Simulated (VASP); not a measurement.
# RbPO3 (Pnma): formation energy of a point defect, part 3 of 4

Aim: the formation energy and local structure of a point defect in RbPO3 (Pnma). The start is a computed cell from the Materials Project.

VASP 6.6.1, plane waves and PAW; the level of theory is named at each step.

So far. Step 2 (The host at zero pressure): The run ended after 10 ionic steps, 0.013 eV below its first step, once forces and stress met EDIFFG = -0.02.

### 3. The host's dielectric tensor, for the charge correction (continued)

Level of this step: PBE; plane waves and PAW (Rb_pv, P, O) (VASP).

From OUTCAR (step 3):

```text
  LATTYP: Found a simple orthorhombic cell.
 ALAT       =     4.5415774581
 B/A-ratio  =     1.3539225085
 C/A-ratio  =     2.8187877334

 Found     18 irreducible k-points:

   k-points           NKPTS =     18   k-points in BZ     NKDIM =     18   number of bands    NBANDS=     80

   dimension x,y,z NGX =    30 NGY =   40 NGZ =   84
   dimension x,y,z NGXF=    60 NGYF=   80 NGZF=  168

   ENCUT  =  400.0 eV  29.40 Ry    5.42 a.u.   7.41 10.03 20.88*2*pi/ulx,y,z

   NELECT =     120.0000    total number of electrons

  Total       -1.1213196      2.5300439      0.7213945     -0.0000000      0.0000000      0.0000000
  in kB       -5.0253190     11.3386745      3.2330102     -0.0000000      0.0000000      0.0000000
  external PRESSURE =       3.1821219 kB  Pullay stress =       0.0000000 kB

  energy-cutoff  :      400.00
  volume of cell :      357.50
      direct lattice vectors                 reciprocal lattice vectors
     4.541577458  0.000000000  0.000000000     0.220187811  0.000000000  0.000000000
     0.000000000  6.148943945  0.000000000     0.000000000  0.162629552  0.000000000
     0.000000000  0.000000000 12.801742829     0.000000000  0.000000000  0.078114364

 POSITION                                       TOTAL-FORCE (eV/Angst)
 -----------------------------------------------------------------------------------
      1.03519      4.61171      7.62715        -0.013702     -0.000000     -0.007097
      3.30598      4.61171     11.57546        -0.013702     -0.000000      0.007097
      3.50639      1.53724      5.17459         0.013702     -0.000000      0.007097
      1.23560      1.53724      1.22628         0.013702     -0.000000     -0.007097
      3.07475      1.53724      8.64666        -0.032930     -0.000000      0.154547
      0.80396      1.53724     10.55595        -0.032930     -0.000000     -0.154547
      1.46682      4.61171      4.15508         0.032930     -0.000000     -0.154547
      3.73761      4.61171      2.24579         0.032930     -0.000000      0.154547
      1.52802      1.53724      9.11703        -0.211076     -0.000000     -0.301723
      3.79881      1.53724     10.08559        -0.211076     -0.000000      0.301723
      3.01356      4.61171      3.68472         0.211076     -0.000000      0.301723
      0.74277      4.61171      2.71615         0.211076     -0.000000     -0.301723
      1.21002      3.32915      4.85758        -0.122744     -0.715239      0.407283
      3.48081      5.89426      1.54329        -0.122744      0.715239     -0.407283
      3.33155      0.25468      7.94416         0.122744     -0.715239     -0.407283
      1.06077      2.81979     11.25845         0.122744      0.715239      0.407283
      3.48081      3.32915      1.54329        -0.122744     -0.715239     -0.407283
      1.21002      5.89426      4.85758        -0.122744      0.715239      0.407283
      1.06077      0.25468     11.25845         0.122744     -0.715239      0.407283
      3.33155      2.81979      7.94416         0.122744      0.715239     -0.407283
 -----------------------------------------------------------------------------------
    total drift:                                0.000000      0.000000     -0.000000

 MACROSCOPIC STATIC DIELECTRIC TENSOR (including local field effects in DFT)
 ------------------------------------------------------
           2.306411     0.000000     0.000000
           0.000000     2.265860     0.000000
           0.000000     0.000000     2.243540
 ------------------------------------------------------

 PIEZOELECTRIC TENSOR (including local field effects)  for field in x, y, z        (C/m^2)
          XX          YY          ZZ          XY          YZ          ZX
  --------------------------------------------------------------------------------
  x     0.00000     0.00000     0.00000     0.00000     0.00000     0.00000
  y     0.00000     0.00000     0.00000     0.00000     0.00000     0.00000
  z     0.00000     0.00000     0.00000     0.00000     0.00000     0.00000

 BORN EFFECTIVE CHARGES (including local field effects) (in |e|, cummulative output)
 ---------------------------------------------------------------------------------
 ion    1
    1     1.23624     0.00000    -0.00039
    2     0.00000     1.31414     0.00000
    3    -0.01785     0.00000     1.16152
 ion    2
    1     1.23624    -0.00000     0.00039
    2     0.00000     1.31414     0.00000
    3     0.01785     0.00000     1.16152
 ion    3
    1     1.23624     0.00000    -0.00039
    2     0.00000     1.31414     0.00000
    3    -0.01785     0.00000     1.16152
 ion    4
    1     1.23624    -0.00000     0.00039
    2     0.00000     1.31414     0.00000
    3     0.01785     0.00000     1.16152
 ion    5
    1     3.62689    -0.00000     0.38838
    2     0.00000     2.82017     0.00000
    3    -0.47980     0.00000     3.16389
 ion    6
    1     3.62689     0.00000    -0.38838
    2     0.00000     2.82017     0.00000
    3     0.47980     0.00000     3.16389
 ion    7
    1     3.62689    -0.00000     0.38838
    2     0.00000     2.82017     0.00000
    3    -0.47980     0.00000     3.16389
 ion    8
    1     3.62689     0.00000    -0.38838
    2     0.00000     2.82017     0.00000
    3     0.47980     0.00000     3.16389
 ion    9
    1    -2.53787     0.00000     1.15446
    2     0.00000    -0.81620     0.00000
    3     0.91483     0.00000    -1.77784
 ion   10
    1    -2.53787    -0.00000    -1.15446
[...]
2    -0.08547    -1.65905     0.27187
    3     0.12850     0.36307    -1.27379

[... 2 parts as in an earlier step ...]

[... 3 further parts left out ...]
```

Energies printed during the response cycles are not total energies of the cell.

Numbers from this step:

| Property | Result |
| --- | --- |
| Fermi energy | -1.282 eV |
| gap on the k-mesh | 4.961 eV |
| least direct gap on the k-mesh | 4.963 eV |

Electronic dielectric tensor with local fields:

```
2.31 0.00 0.00
0.00 2.27 0.00
0.00 0.00 2.24
```

Born effective charge (e), principal values of the symmetric part by kind of site:

| atom | atoms with these values | low | middle | high | mean |
| --- | --- | --- | --- | --- | --- |
| Rb1 | 4 | 1.16 | 1.24 | 1.31 | 1.24 |
| P5 | 4 | 2.82 | 3.16 | 3.63 | 3.20 |
| O9 | 4 | -3.26 | -1.06 | -0.82 | -1.71 |
| O13 | 8 | -1.85 | -1.15 | -1.09 | -1.37 |

In full for O9:

```
-2.54  0.00  1.15
 0.00 -0.82  0.00
 0.91  0.00 -1.78
```

Force by atom:

| atom | x (eV/Å) | y (eV/Å) | z (eV/Å) | size |
| --- | --- | --- | --- | --- |
| Rb1 | -0.014 | 0.000 | -0.007 | 0.015 |
| Rb2 | -0.014 | 0.000 | 0.007 | 0.015 |
| Rb3 | 0.014 | 0.000 | 0.007 | 0.015 |
| Rb4 | 0.014 | 0.000 | -0.007 | 0.015 |
| P5 | -0.033 | 0.000 | 0.155 | 0.158 |
| P6 | -0.033 | 0.000 | -0.155 | 0.158 |
| P7 | 0.033 | 0.000 | -0.155 | 0.158 |
| P8 | 0.033 | 0.000 | 0.155 | 0.158 |
| O9 | -0.211 | 0.000 | -0.302 | 0.368 |
| O10 | -0.211 | 0.000 | 0.302 | 0.368 |
| O11 | 0.211 | 0.000 | 0.302 | 0.368 |
| O12 | 0.211 | 0.000 | -0.302 | 0.368 |
| O13 | -0.123 | -0.715 | 0.407 | 0.832 |
| O14 | -0.123 | 0.715 | -0.407 | 0.832 |
| O15 | 0.123 | -0.715 | -0.407 | 0.832 |
| O16 | 0.123 | 0.715 | 0.407 | 0.832 |
| O17 | -0.123 | -0.715 | -0.407 | 0.832 |
| O18 | -0.123 | 0.715 | 0.407 | 0.832 |
| O19 | 0.123 | -0.715 | 0.407 | 0.832 |
| O20 | 0.123 | 0.715 | -0.407 | 0.832 |

The electrons screen with a mean of 2.27; the ions' part was not run for this cell, so the correction is too large where they screen.

### 4. The perfect supercell

This step: r2SCAN; plane waves and PAW (Rb_pv, P, O) (VASP 6.6.1).

System of this step: RbPO3 (Pnma). It takes space group Pnma (No. 62, orthorhombic). The conventional cell has a = 4.542 Å, b = 6.149 Å, c = 12.802 Å, α = 90.00°, β = 90.00°, γ = 90.00°. Nearest to Rb lie 8 O at 2.89 to 3.45 Å and 1 P at 3.50 Å. P has 4 O at 1.48 to 1.62 Å nearest. Nearest to O lie 3 P at 1.61 to 3.03 Å and 2 Rb at 3.45 Å. Nearest to O lie 1 P at 1.48 Å and 3 Rb at 2.89 to 3.06 Å. Farther neighbours and most contacts between anions are not listed.

The same cell, mesh and cutoff without the defect give the energy to subtract and, in a gapped host, the band edges to count from, so that most errors cancel.

File INCAR:

```
SYSTEM = RbPO3
PREC = Normal
ENCUT = 400
EDIFF = 1E-05
NELM = 120
ISMEAR = 0
SIGMA = 0.05
LREAL = Auto
ALGO = Normal
METAGGA = R2SCAN
LASPH = .TRUE.
LORBIT = 11
LWAVE = .FALSE.
LCHARG = .FALSE.
NCORE = 4
```

File POSCAR:

```
RbPO3
1.0
    4.5415774581      6.1489439447      0.0000000000
   -4.5415774581      6.1489439447      0.0000000000
    0.0000000000      0.0000000000     12.8017428293
Rb P O
8 8 24
Direct
    0.4889679949      0.2610320051      0.5957899289
    0.9889679949      0.7610320051      0.5957899289
    0.7389679949      0.0110320051      0.9042100711
    0.2389679949      0.5110320051      0.9042100711
    0.5110320051      0.7389679949      0.4042100711
    0.0110320051      0.2389679949      0.4042100711
    0.2610320051      0.9889679949      0.0957899289
    0.7610320051      0.4889679949      0.0957899289
    0.4635115686      0.7864884314      0.6754283966
    0.9635115686      0.2864884314      0.6754283966
    0.2135115686      0.0364884314      0.8245716034
    0.7135115686      0.5364884314      0.8245716034
    0.5364884314      0.2135115686      0.3245716034
    0.0364884314      0.7135115686      0.3245716034
    0.7864884314      0.9635115686      0.1754283966
    0.2864884314      0.4635115686      0.1754283966
    0.2932253309      0.9567746691      0.7121706576
    0.7932253309      0.4567746691      0.7121706576
    0.5432253309      0.7067746691      0.7878293424
    0.0432253309      0.2067746691      0.7878293424
    0.7067746691      0.0432253309      0.2878293424
    0.2067746691      0.5432253309      0.2878293424
    0.4567746691      0.2932253309      0.2121706576
    0.9567746691      0.7932253309      0.2121706576
    0.4039256148      0.1374933404      0.3794466936
    0.9039256148      0.6374933404      0.3794466936
    0.8625066596      0.0960743852      0.1205533064
    0.3625066596      0.5960743852      0.1205533064
    0.3874933404      0.6539256148      0.6205533064
    0.8874933404      0.1539256148      0.6205533064
    0.3460743852      0.1125066596      0.8794466936
    0.8460743852      0.6125066596      0.8794466936
    0.6539256148      0.8874933404      0.1205533064
    0.1539256148      0.3874933404      0.1205533064
    0.6125066596      0.3460743852      0.3794466936
    0.1125066596      0.8460743852      0.3794466936
    0.1374933404      0.9039256148      0.8794466936
    0.6374933404      0.4039256148      0.8794466936
    0.5960743852      0.8625066596      0.6205533064
    0.0960743852      0.3625066596      0.6205533064
```

File KPOINTS:

```
Automatic mesh
0
Gamma
2 2 1
0 0 0
```

Potentials, in the order of the species: Rb_pv, P and O (PBE family, release 64).

On the command line:

```
$ mpirun -np 4 vasp_std
```

Log:

```text
[banner, memory and clock lines left out]
running    4 mpi-ranks, on    1 nodes
 distrk:  each k-point on    4 cores,    1 groups
 distr:  one band on    4 cores,    1 groups

 POSCAR found type information on POSCAR RbP O
 POSCAR found :  3 types and      40 ions
 [... a notice as in an earlier step ...]

 LDA part: xc-table for (None), standard interpolation
 POSCAR, INCAR and KPOINTS ok, starting setup
 FFT: planning ... GRIDC
 FFT: planning ... GRID_SOFT
 FFT: planning ... GRID
 WAVECAR not read
 entering main loop
       N       E                     dE             d eps       ncg     rms          rms(c)
DAV:   1     0.166337444113E+04    0.16634E+04   -0.10150E+05   864   0.127E+03
DAV:   2    -0.325770944451E+03   -0.19891E+04   -0.19235E+04  1072   0.349E+02
DAV:   3    -0.523980847761E+03   -0.19821E+03   -0.19741E+03   984   0.121E+02
DAV:   4    -0.527725008803E+03   -0.37442E+01   -0.37310E+01  1000   0.173E+01
DAV:   5    -0.527820801702E+03   -0.95793E-01   -0.95608E-01  1016   0.248E+00    0.664E+01
DAV:   6    -0.422416663413E+03    0.10540E+03   -0.92731E+01  1096   0.327E+01    0.362E+01
DAV:   7    -0.425311219694E+03   -0.28946E+01   -0.42124E+01  1024   0.158E+01    0.110E+01
DAV:   8    -0.424939272600E+03    0.37195E+00   -0.10649E+01   992   0.897E+00    0.448E+00
DAV:   9    -0.424819264224E+03    0.12001E+00   -0.20482E+00   992   0.399E+00    0.156E+00
DAV:  10    -0.424868595812E+03   -0.49332E-01   -0.19045E-01  1040   0.144E+00    0.101E+00
DAV:  11    -0.424873641871E+03   -0.50461E-02   -0.12129E-02  1024   0.345E-01    0.448E-01
DAV:  12    -0.424875073157E+03   -0.14313E-02   -0.13548E-02  1048   0.411E-01    0.132E-01
DAV:  13    -0.424874847012E+03    0.22615E-03   -0.17451E-03  1032   0.129E-01    0.776E-02
DAV:  14    -0.424874849642E+03   -0.26300E-05   -0.38574E-04  1080   0.588E-02    0.510E-02
DAV:  15    -0.424874852175E+03   -0.25337E-05   -0.55318E-05   912   0.209E-02
   1 F= -.42487485E+03 E0= -.42487485E+03  d E =-.376359E-19
```

Run time: 62 s. Hardware: 4 MPI ranks of Intel Xeon 6975P-C (Granite Rapids), shared host; peak memory 0.76 GiB.

Parts of OUTCAR (step 4):

```text
  LATTYP: Found a base centered orthorhombic cell.
 ALAT       =     9.0831549162
 B/A-ratio  =     1.3539225085
 C/A-ratio  =     1.4093938667

 Found      3 irreducible k-points:

   k-points           NKPTS =      3   k-points in BZ     NKDIM =      3   number of bands    NBANDS=    144

   dimension x,y,z NGX =    40 NGY =   40 NGZ =   64
   dimension x,y,z NGXF=    80 NGYF=   80 NGZF=  128

   ENCUT  =  400.0 eV  29.40 Ry    5.42 a.u.  12.47 12.47 20.88*2*pi/ulx,y,z

   NELECT =     240.0000    total number of electrons

 E-fermi :  -1.6677

 k-point     1 :       0.0000    0.0000    0.0000
  band No.  band energies     occupation
    ...
    116      -2.1494      2.00000
    117      -2.1494      2.00000
    118      -2.1494      2.00000
    119      -2.1200      2.00000
    120      -1.9831      2.00000
    121       3.6012      0.00000
    122       4.9325      0.00000
    123       5.4754      0.00000
    124       5.9685      0.00000
    125       6.0541      0.00000
    ...

 k-point     2 :       0.5000    0.0000    0.0000
  band No.  band energies     occupation
    ...
    116      -2.1928      2.00000
    117      -2.1075      2.00000
    118      -2.1075      2.00000
    119      -2.0565      2.00000
    120      -2.0565      2.00000
    121       4.7076      0.00000
    122       4.7076      0.00000
    123       5.6835      0.00000
    124       5.6835      0.00000
    125       5.9082      0.00000
    ...

  Total      -14.1367347    -13.2698267    -12.9042925     -0.0000000      0.0000000      0.0000000
  in kB      -31.6776778    -29.7351053    -28.9160142     -0.0000000      0.0000000      0.0000000
  external PRESSURE =     -30.1095991 kB  Pullay stress =       0.0000000 kB

  energy-cutoff  :      400.00
  volume of cell :      715.00
      direct lattice vectors                 reciprocal lattice vectors
     4.541577458  6.148943945  0.000000000     0.110093906  0.081314776  0.000000000
    -4.541577458  6.148943945  0.000000000    -0.110093906  0.081314776  0.000000000
     0.000000000  0.000000000 12.801742829     0.000000000  0.000000000  0.078114364

 POSITION                                       TOTAL-FORCE (eV/Angst)
 -----------------------------------------------------------------------------------
      1.03519      4.61171      7.62715        -0.011090     -0.000000     -0.006924
      1.03519     10.76065      7.62715        -0.011090     -0.000000     -0.006924
      3.30598      4.61171     11.57546        -0.011090     -0.000000      0.006924
     -1.23560      4.61171     11.57546        -0.011090     -0.000000      0.006924
     -1.03519      7.68618      5.17459         0.011090     -0.000000      0.006924
     -1.03519      1.53724      5.17459         0.011090     -0.000000      0.006924
     -3.30598      7.68618      1.22628         0.011090     -0.000000     -0.006924
      1.23560      7.68618      1.22628         0.011090     -0.000000     -0.006924
     -1.46682      7.68618      8.64666        -0.004184     -0.000000      0.004702
      3.07475      7.68618      8.64666        -0.004184     -0.000000      0.004702
      0.80396      1.53724     10.55595        -0.004184     -0.000000     -0.004702
      0.80396      7.68618     10.55595        -0.004184     -0.000000     -0.004702
      1.46682      4.61171      4.15508         0.004184     -0.000000     -0.004702
     -3.07475      4.61171      4.15508         0.004184     -0.000000     -0.004702
     -0.80396     10.76065      2.24579         0.004184     -0.000000      0.004702
     -0.80396      4.61171      2.24579         0.004184     -0.000000      0.004702
     -3.01356      7.68618      9.11703         0.002142     -0.000000     -0.004601
      1.52802      7.68618      9.11703         0.002142     -0.000000     -0.004601
     -0.74277      7.68618     10.08559         0.002142     -0.000000      0.004601
     -0.74277      1.53724     10.08559         0.002142     -0.000000      0.004601
      3.01356      4.61171      3.68472        -0.002142     -0.000000      0.004601
     -1.52802      4.61171      3.68472        -0.002142     -0.000000      0.004601
      0.74277      4.61171      2.71615        -0.002142     -0.000000     -0.004601
      0.74277     10.76065      2.71615        -0.002142     -0.000000     -0.004601
      1.21002      3.32915      4.85758         0.006649      0.016446      0.008066
      1.21002      9.47810      4.85758         0.006649      0.016446      0.008066
      3.48081      5.89426      1.54329         0.006649     -0.016446     -0.008066
     -1.06077      5.89426      1.54329         0.006649     -0.016446     -0.008066
     -1.21002      6.40363      7.94416        -0.006649      0.016446     -0.008066
      3.33155      6.40363      7.94416        -0.006649      0.016446     -0.008066
      1.06077      2.81979     11.25845        -0.006649     -0.016446      0.008066
      1.06077      8.96873     11.25845        -0.006649     -0.016446      0.008066
     -1.06077      9.47810      1.54329         0.006649      0.016446     -0.008066
     -1.06077      3.32915      1.54329         0.006649      0.016446     -0.008066
      1.21002      5.89426      4.85758         0.006649     -0.016446      0.008066
     -3.33155      5.89426      4.85758         0.006649     -0.016446      0.008066
     -3.48081      6.40363     11.25845        -0.006649      0.016446      0.008066
      1.06077      6.40363     11.25845        -0.006649      0.016446      0.008066
     -1.21002      8.96873      7.94416        -0.006649     -0.016446     -0.008066
     -1.21002      2.81979      7.94416        -0.006649     -0.016446     -0.008066
 -----------------------------------------------------------------------------------
    total drift:                               -0.000000      0.000000      0.000000

  FREE ENERGIE OF THE ION-ELECTRON SYSTEM (eV)
  ---------------------------------------------------
  free  energy   TOTEN  =      -424.8748521753 eV

  energy  without entropy=     -424.8748521753  energy(sigma->0) =     -424.87485218

 total charge
# of ion       s       p       d       tot
------------------------------------------
    1        0.037   5.993   0.054   6.084
    2        0.037   5.993   0.054   6.084
    3        0.037   5.993   0.054   6.084
    4        0.037   5.993   0.054   6.084
    5        0.037   5.993   0.054   6.084
    6        0.037   5.993   0.054   6.084
    7        0.037   5.993   0.054   6.084
    8        0.037   5.993   0.054   6.084
    9        0.904   1.504   0.000   2.408
   10        0.904   1.504   0.000   2.408
   11        0.904   1.504   0.000   2.408
   12        0.904   1.504   0.000   2.408
   13        0.904   1.504   0.000   2.408
   14        0.904   1.504   0.000   2.408
   15        0.904   1.504   0.000   2.408
   16        0.904   1.504   0.000   2.408
   17        1.589   3.715   0.000   5.304
   18        1.589   3.715   0.000   5.304
   19        1.589   3.715   0.000   5.304
   20        1.589   3.715   0.000   5.304
   21        1.589   3.715   0.000   5.304
   22        1.589   3.715   0.000   5.304
   23        1.589   3.715   0.000   5.304
   24        1.589   3.715   0.000   5.304
   25        1.605   3.614   0.000   5.220
   26        1.605   3.614   0.000   5.220
   27        1.605   3.614   0.000   5.220
   28        1.605   3.614   0.000   5.220
   29        1.605   3.614   0.000   5.220
   30        1.605   3.614   0.000   5.220
   31        1.605   3.614   0.000   5.220
   32        1.605   3.614   0.000   5.220
   33        1.605   3.614   0.000   5.220
   34        1.605   3.614   0.000   5.220
   35        1.605   3.614   0.000   5.220
   36        1.605   3.614   0.000   5.220
   37        1.605   3.614   0.000   5.220
[...]
--------------------------------------------------
tot         45.925 147.522   0.430 193.877

[... 2 parts as in an earlier step ...]

[... 4 further parts left out ...]
```

Numbers from this step:

```yaml
electronic_cycles: 15
electrons: 240
free_energy_toten: -424.8749 eV
fermi_energy: -1.668 eV
gap_on_the_k_mesh: 5.584 eV
```

No direct gap is given, since this cell folds other wave vectors onto the zone centre.

At this cutoff and mesh the cell shows a pressure of -3.0 GPa, where the relaxation had removed it. It comes from the smaller basis, the coarser mesh or a moment that this cell holds.

The perfect cell has a gap of 5.58 eV on this mesh, with its valence-band top at -1.983 eV, and charged states follow.

[end of part 3 of 4]

[Lines on the potential files, build, host, timing and source positions are cut from VASP's logs without a mark.]

[Logs are printed without paths, hosts, clocks, repeated set-up lines and the standing remarks that a program may print on its own settings, such as how far it seeks lower states.]

[Hosts, paths, dates, database ids (printed as entryN), source tags and the programs' standing remarks are cut or masked in the printed files.]

[In band tables of VASP the shares of atoms and orbitals are scaled to a sum of 1 inside the atoms' spheres.]

[Runs that stopped without an error message from VASP are left out.]
